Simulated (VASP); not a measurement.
# CaPd5 (P6/mmm) in VASP: a series of runs

Runs on CaPd5. Level: PBEsol. Tasks: single point, relaxation of cell and atoms.

Program: VASP 6.6.1. These are calculated values, not measurements. Logs are shortened: lines on timing, memory, paths and dates and some standing lists are left out, and cuts for length are marked.

## (1) The cell of the first run

It takes space group P6/mmm (No. 191, hexagonal). The conventional cell has a = 5.251 Å, b = 5.251 Å, c = 4.399 Å, α = 90.00°, β = 90.00°, γ = 120.00°. Within 4.0 Å of Ca (site symmetry 6/mmm) lie 18 Pd at 3.03 to 3.43 Å. Within 3.5 Å of Pd (site symmetry mmm) lie 8 Pd at 2.63 to 2.67 Å and 4 Ca at 3.43 Å. Pd (site symmetry -6m2) has 9 Pd at 2.67 to 3.03 Å and 3 Ca at 3.03 Å within 3.5 Å.

## (2) Single point, PBEsol

INCAR

```
SYSTEM = CaPd5
  ALGO = Normal
  EDIFF = 1E-6
  ENCUT = 520
  GGA = PS
  ISIF = 2
  ISMEAR = 1
  LASPH = .TRUE.
  LCHARG = .FALSE.
  LREAL = .FALSE.
  LWAVE = .FALSE.
  NBANDS = 39
  NELM = 60
  PREC = Accurate
  SIGMA = 0.05
```

KPOINTS

```
k-points
0
G
  5 5 5
  0 0 0
```

POSCAR

```
CaPd5
1.0
    5.2511782032      0.0000000000      0.0000000000
   -2.6255891016      4.5476537237      0.0000000000
    0.0000000000      0.0000000000      4.3992658351
Ca Pd
1 5
Direct
    0.0000000000      0.0000000000      0.0000000000
    0.5000000000      0.0000000000      0.5000000000
    0.5000000000      0.5000000000      0.5000000000
    0.0000000000      0.5000000000      0.5000000000
    0.3333333333      0.6666666667      0.0000000000
    0.6666666667      0.3333333333      0.0000000000
```

Potentials or basis: VASP PAW PBE potentials, release 64 (Ca_sv, Pd).

Run with:

```
$ cat potpaw_PBE.64/Ca_sv/POTCAR potpaw_PBE.64/Pd/POTCAR > POTCAR
$ mpirun -np 1 vasp_std > vasp.out
```

OUTCAR:

```text
SYSTEM = CaPd5
   EDIFF = 1E-6
   ENCUT = 520
   GGA = PS
   ISIF = 2
   ISMEAR = 1
   LASPH = .TRUE.
   LREAL = .FALSE.
   NELM = 60
   PREC = Accurate

 ion  position               nearest neighbor table
   1  0.000  0.000  0.000-   5 3.03   6 3.03   5 3.03   6 3.03   6 3.03   5 3.03
   2  0.500  0.000  0.500-   3 2.63   4 2.63   3 2.63   4 2.63   5 2.67   6 2.67   5 2.67   6 2.67

   3  0.500  0.500  0.500-   2 2.63   2 2.63   4 2.63   4 2.63   5 2.67   6 2.67   5 2.67   6 2.67

   4  0.000  0.500  0.500-   2 2.63   2 2.63   3 2.63   3 2.63   5 2.67   6 2.67   5 2.67   6 2.67

   5  0.333  0.667  0.000-   2 2.67   2 2.67   4 2.67   4 2.67   3 2.67   3 2.67   6 3.03   1 3.03
                             6 3.03   1 3.03   1 3.03   6 3.03
   6  0.667  0.333  0.000-   2 2.67   2 2.67   4 2.67   4 2.67   3 2.67   3 2.67   5 3.03   1 3.03
                             5 3.03   1 3.03   1 3.03   5 3.03

  LATTYP: Found a hexagonal cell.
 ALAT       =     5.2511782032
 C/A-ratio  =     0.8377673857

  Lattice vectors:

 A1 = (   5.2511782032,   0.0000000000,   0.0000000000)
 A2 = (  -2.6255891016,   4.5476537237,   0.0000000000)
 A3 = (   0.0000000000,   0.0000000000,   4.3992658351)

Analysis of symmetry for initial positions (statically):
=====================================================================
 Subroutine PRICEL returns:
 Original cell was already a primitive cell.

 Routine SETGRP: Setting up the symmetry group for a
 hexagonal supercell.

 Subroutine GETGRP returns: Found 24 space group operations
 (whereof 24 operations were pure point group operations)
 out of a pool of 24 trial point group operations.

The static configuration has the point symmetry D_6h.

Analysis of symmetry for dynamics (positions and initial velocities):
=====================================================================
 Subroutine PRICEL returns:
 Original cell was already a primitive cell.

 Routine SETGRP: Setting up the symmetry group for a
 hexagonal supercell.

 Subroutine GETGRP returns: Found 24 space group operations
 (whereof 24 operations were pure point group operations)
 out of a pool of 24 trial point group operations.

The dynamic configuration has the point symmetry D_6h.

 Subroutine INISYM returns: Found 24 space group operations
 (whereof 24 operations are pure point group operations),
 and found     1 'primitive' translations

----------------------------------------------------------------------------------------

                                     Primitive cell

  volume of cell :     105.0568

  direct lattice vectors                    reciprocal lattice vectors
     5.251178203  0.000000000  0.000000000     0.190433453  0.109946806  0.000000000
    -2.625589102  4.547653724  0.000000000     0.000000000  0.219893611  0.000000000
     0.000000000  0.000000000  4.399265835     0.000000000  0.000000000  0.227310655

  length of vectors
     5.251178203  5.251178203  4.399265835     0.219893611  0.219893611  0.227310655

  position of ions in fractional coordinates (direct lattice)
     0.000000000  0.000000000  0.000000000
     0.500000000  0.000000000  0.500000000
     0.500000000  0.500000000  0.500000000
     0.000000000  0.500000000  0.500000000
     0.333333333  0.666666667  0.000000000
     0.666666667  0.333333333  0.000000000

  ion indices of the primitive-cell ions
   primitive index   ion index
                 1           1
                 2           2
                 3           3
                 4           4
                 5           5
                 6           6

----------------------------------------------------------------------------------------

 KPOINTS: k-points

Automatic generation of k-mesh.
 Grid dimensions read from file:
 generate k-points for:    5    5    5

 Generating k-lattice:

  Cartesian coordinates                     Fractional coordinates (reciprocal lattice)
     0.038086691  0.021989361  0.000000000     0.200000000  0.000000000  0.000000000
     0.000000000  0.043978722  0.000000000     0.000000000  0.200000000  0.000000000
     0.000000000  0.000000000  0.045462131     0.000000000  0.000000000  0.200000000

  Length of vectors
     0.043978722  0.043978722  0.045462131

  Shift w.r.t. Gamma in fractional coordinates (k-lattice)
     0.000000000  0.000000000  0.000000000

 Subroutine IBZKPT returns following result:
 ===========================================

 Found     15 irreducible k-points:

 Following reciprocal coordinates:
            Coordinates               Weight
  0.000000  0.000000  0.000000      1.000000
  0.200000  0.000000  0.000000      6.000000
  0.400000  0.000000  0.000000      6.000000
  0.200000  0.200000  0.000000      6.000000
  0.400000  0.200000  0.000000      6.000000
  0.000000  0.000000  0.200000      2.000000
  0.200000  0.000000  0.200000     12.000000
  0.400000  0.000000  0.200000     12.000000
  0.200000  0.200000  0.200000     12.000000
  0.400000  0.200000  0.200000     12.000000
  0.000000  0.000000  0.400000      2.000000
  0.200000  0.000000  0.400000     12.000000
  0.400000  0.000000  0.400000     12.000000
  0.200000  0.200000  0.400000     12.000000
  0.400000  0.200000  0.400000     12.000000
   k-points           NKPTS =     15   k-points in BZ     NKDIM =     15   number of bands    NBANDS=     39
   number of dos      NEDOS =    301   number of ions     NIONS =      6
   total plane-waves  NPLWV =  57600
   dimension x,y,z NGX =    40 NGY =   40 NGZ =   36
   dimension x,y,z NGXF=    80 NGYF=   80 NGZF=   72
   ions per type =               1   5
   NGX,Y,Z   is equivalent  to a cutoff of  12.66, 12.66, 13.60 a.u.
   NGXF,Y,Z  is equivalent  to a cutoff of  25.33, 25.33, 27.21 a.u.
 SYSTEM =  CaPd5
   PREC   = accura    normal or accurate (medium, high low for compatibility)
   ISTART =      0    job   : 0-new  1-cont  2-samecut
   ICHARG =      2    charge: 1-file 2-atom 10-const
   ISPIN  =      1    spin polarized calculation?
   LNONCOLLINEAR =      F non collinear calculations
   LSORBIT =      F    spin-orbit coupling
   LASPH  =      T    aspherical Exc in radial PAW
   ENCUT  =  520.0 eV  38.22 Ry    6.18 a.u.   9.76  9.76  8.18*2*pi/ulx,y,z
   NELM   =     60;   NELMIN=  2; NELMDL= -5     # of ELM steps
   EDIFF  = 0.1E-05   stopping-criterion for ELM
   LREAL  =      F    real-space projection
   EDIFFG = 0.1E-04   stopping-criterion for IOM
   NSW    =      0    number of steps for IOM
   IBRION =     -1    ionic relax: 0-MD 1-quasi-New 2-CG
   NFREE  =      0    steps in history (QN), initial steepest desc. (CG)
   ISIF   =      2    stress and relaxation
   ISYM   =      2    0-nonsym 1-usesym 2-fastsym
   POTIM  = 0.5000    time-step for ionic-motion
   TEBEG  =    0.0;   TEEND  =   0.0 temperature during run
   PSTRESS=    0.0 pullay stress
   NELECT =      60.0000    total number of electrons
   NUPDOWN=      -1.0000    fix difference up-down
   EMIN   =  10.00;   EMAX   =-10.00  energy-range for DOS
   EFERMI =   0.00;   METHOD = LEGACY
   ISMEAR =     1;   SIGMA  =   0.05  broadening in eV -4-tet -1-fermi 0-gaus
   EFERMI_NEDOS =   21; number of points for ismear=-14 and -15
   IALGO  =     38    algorithm
   IMIX   =      4    mixing-type and parameters
     AMIX     =   0.40;   BMIX     =  1.00
     AMIX_MAG =   1.60;   BMIX_MAG =  1.00
  volume/ion in A,a.u.               =      17.51       118.16
  Fermi-wavevector in a.u.,A,eV,Ry     =   1.358263  2.566744 25.101086  1.844878
  Thomas-Fermi vector in A             =   2.485111
   LORBIT       =      0    0 simple, 1 ext, 2 COOP (PROOUT), +10 PAW based schemes
   GGA     = PS    functional components
   LHFCALC =     F    Hartree Fock is set to
   AEXX    =    0.0000 exact exchange contribution
   IVDW    =     0    specifies the selected vdW correction
   LEPSILON=     F    determine dielectric tensor
   LRPA    =     F    only Hartree local field effects (RPA)
 non-spin polarized calculation
 Methfessel and Paxton  Order N= 1 SIGMA  =   0.05
  energy-cutoff  :      520.00
  volume of cell :      105.06
 maximum number of plane-waves:      2849
 NGX is ok and might be reduce to    40
   NGX = 19   NGY = 19   NGZ = 17

 number of electron      59.9999999 magnetization

 Free energy of the ion-electron system (eV)
  ---------------------------------------------------
  ext. energy  EPLUGINS =         0.00000000
  ---------------------------------------------------
  free energy    TOTEN  =       -33.95670169 eV

  energy without entropy =      -33.95687689  energy(sigma->0) =      -33.95676009

 E-fermi :   7.3519     XC(G=0): -11.9910

 val. band max:        7.3013106324   @ k =   0.2000   0.0000   0.4000
 cond. band min:       7.3615049181   @ k =   0.2000   0.2000   0.2000
 fundamental gap:      0.0601942856
 Fermi energy:         7.3519343195

 k-point     1 :       0.0000    0.0000    0.0000
  band No.  band energies     occupation
      1     -32.6981      2.00000
      2     -13.8116      2.00000
      3     -13.8043      2.00000
      4     -13.8043      2.00000
      5       0.5101      2.00000
      6       1.9438      2.00000
[... 31 lines left out ...]
     38      12.3977      0.00000
     39      12.3977      0.00000

 k-point     2 :       0.2000    0.0000    0.0000
  band No.  band energies     occupation
      1     -32.6979      2.00000
      2     -13.8120      2.00000
      3     -13.8071      2.00000
      4     -13.8040      2.00000
      5       0.8131      2.00000
      6       2.1956      2.00000
[... 31 lines left out ...]
     38      12.3425      0.00000
     39      12.7519      0.00000

 k-point     3 :       0.4000    0.0000    0.0000
  band No.  band energies     occupation
      1     -32.6977      2.00000
      2     -13.8126      2.00000
      3     -13.8116      2.00000
      4     -13.8037      2.00000
      5       1.5094      2.00000
      6       2.7685      2.00000
[... 31 lines left out ...]
     38      13.4645      0.00000
     39      13.8672      0.00000

 k-point     4 :       0.2000    0.2000    0.0000
  band No.  band energies     occupation
      1     -32.6977      2.00000
      2     -13.8125      2.00000
      3     -13.8097      2.00000
      4     -13.8047      2.00000
      5       1.3469      2.00000
      6       2.6178      2.00000
[... 31 lines left out ...]
     38      13.5720      0.00000
     39      13.5731      0.00000
[... 376 lines left out ...]
     38      12.4555      0.00000
     39      12.8636      0.00000

 k-point    14 :       0.2000    0.2000    0.4000
  band No.  band energies     occupation
      1     -32.6969      2.00000
      2     -13.8338      2.00000
      3     -13.8068      2.00000
      4     -13.8030      2.00000
      5       2.1674      2.00000
      6       2.2255      2.00000
[... 31 lines left out ...]
     38      12.7041      0.00000
     39      12.8984      0.00000

 k-point    15 :       0.4000    0.2000    0.4000
  band No.  band energies     occupation
      1     -32.6968      2.00000
      2     -13.8334      2.00000
      3     -13.8071      2.00000
      4     -13.8034      2.00000
      5       2.4374      2.00000
      6       2.5511      2.00000
[... 31 lines left out ...]
     38      12.3752      0.00000
     39      12.9444      0.00000

------------------------ aborting loop because EDIFF is reached ----------------------------------------

  FORCE on cell =-STRESS in cart. coord.  units (eV):
  Direction    XX          YY          ZZ          XY          YZ          ZX
  --------------------------------------------------------------------------------------
  -------------------------------------------------------------------------------------
  Total       -0.0577923     -0.0577923     -0.1956131      0.0000000     -0.0000000      0.0000000
  in kB       -0.8813662     -0.8813662     -2.9832126      0.0000000     -0.0000000      0.0000000
  external PRESSURE =      -1.5819817 kB  Pullay stress =       0.0000000 kB

 VOLUME and BASIS-vectors are now :
 -----------------------------------------------------------------------------
  energy-cutoff  :      520.00
  volume of cell :      105.06
      direct lattice vectors                 reciprocal lattice vectors
     5.251178203  0.000000000  0.000000000     0.190433453  0.109946806  0.000000000
    -2.625589102  4.547653724  0.000000000     0.000000000  0.219893611  0.000000000
     0.000000000  0.000000000  4.399265835     0.000000000  0.000000000  0.227310655

 POSITION                                       TOTAL-FORCE (eV/Angst)
 -----------------------------------------------------------------------------------
      0.00000      0.00000      0.00000         0.000000      0.000000      0.000000
      2.62559      0.00000      2.19963         0.000000      0.000000      0.000000
      1.31279      2.27383      2.19963         0.000000      0.000000      0.000000
     -1.31279      2.27383      2.19963         0.000000      0.000000      0.000000
     -0.00000      3.03177      0.00000        -0.000000      0.000000      0.000000
      2.62559      1.51588      0.00000         0.000000     -0.000000      0.000000
 -----------------------------------------------------------------------------------
    total drift:                               -0.000000     -0.000000     -0.000000

  FREE ENERGIE OF THE ION-ELECTRON SYSTEM (eV)
  ---------------------------------------------------
  free  energy   TOTEN  =       -33.9567016879 eV

  energy  without entropy=      -33.9568768863  energy(sigma->0) =      -33.95676009
```

Wall time 1.9 min (1 thread of Intel Xeon Platinum 8259CL at 2.50GHz (Skylake/Cascade Lake), shared host); peak memory 0.24 GiB.

What came out:

| Quantity | Value |
| --- | --- |
| Free energy | -33.9567 eV |
| Pressure | -0.2 GPa |
| Band gap on the k mesh | zero (band 30 reaches 7.92 eV, above the bottom of band 31 at 7.25 eV) |

Caveat: the PAW data sets were made with another functional, which shifts forces and pressure a little.

## (3) Relaxation of cell and atoms, PBEsol

This run uses another cell than the first one, of 16.15 Å³/atom, 0.922 times its volume.

INCAR

```
ALGO = Normal ; EDIFF = 1E-7
EDIFFG = -0.03 ; ENCUT = 600
GGA = PS ; IBRION = 2
ISIF = 3 ; ISMEAR = 1
LASPH = True ; LCHARG = False
LREAL = False ; LWAVE = False
NELM = 100 ; NSW = 80
PREC = Accurate ; SIGMA = 0.05
```

KPOINTS

```
k-points
0
Gamma
  5 5 5
```

POSCAR, as its differences from that of step 2:

```diff
@@ -2,5 +2,5 @@
 1.0
-    5.2511782032      0.0000000000      0.0000000000
-   -2.6255891016      4.5476537237      0.0000000000
-    0.0000000000      0.0000000000      4.3992658351
+    5.1470000000      0.0000000000      0.0000000000
+   -2.5735000000      4.4574330000      0.0000000000
+    0.0000000000      0.0000000000      4.2240000000
 Ca Pd
```

Potentials or basis: VASP PAW PBE potentials, release 64 (Ca_sv, Pd).

Run with:

```
$ cat potpaw_PBE.64/Ca_sv/POTCAR potpaw_PBE.64/Pd/POTCAR > POTCAR
$ mpirun -np 1 vasp_std > vasp.out
```

Run time: 14 min. Hardware: 1 thread of Intel Xeon Platinum 8259CL at 2.50GHz (Skylake/Cascade Lake), shared host; peak memory 0.27 GiB.

The run converged. Its results:

* Free energy: -33.9525 eV
* Relaxed volume: 17.47 Å³/atom
* Relaxed cell: a = 5.249 Å, b = 5.249 Å, c = 4.391 Å, α = 90.00°, β = 90.00°, γ = 120.00°
* Space group after relaxing (to 0.05 Å): P6/mmm (No. 191)
* Energy gained by relaxing: 56.9 meV/atom
* Ionic steps: 7
* Pressure after relaxing: 0.2 GPa
* Band gap on the k mesh: zero (band 30 reaches 7.96 eV, above the bottom of band 31 at 7.28 eV)

Step by step:
```csv
step,energy change (eV),largest force (eV/Å),pressure (GPa),volume (Å³)
1,0.0000,0.0000,13.92,96.91
2,0.2106,0.0000,-11.93,117.93
3,-0.3386,0.0000,-0.43,105.35
4,-0.3388,0.0000,-0.16,105.14
5,-0.3388,0.0000,0.07,104.97
6,-0.3409,0.0000,0.14,104.85
7,-0.3411,0.0000,0.18,104.79
```

Final structure:
```xyz
6
Lattice="5.2493 0.0000 0.0000 -2.6246 4.5460 0.0000 0.0000 0.0000 4.3913" Properties=species:S:1:pos:R:3 pbc="T T T"
Ca   -2.6246    4.5460    4.3913
Pd    2.6246    0.0000    2.1956
Pd    1.3123    2.2730    2.1956
Pd   -1.3123    2.2730    2.1956
Pd    0.0000    3.0307    0.0000
Pd    2.6246    1.5153    0.0000
```

Levels at points of the mesh, in eV from the Fermi level:
```csv
k point,band 27,band 28,band 29,band 30,band 31,band 32,band 33,band 34
"(0.00, 0.00, 0.00)",-0.87,0.27,0.27,0.57,1.96,2.52,2.97,2.97
```

Caveat: the PAW data sets were made with another functional, which shifts forces and pressure a little.
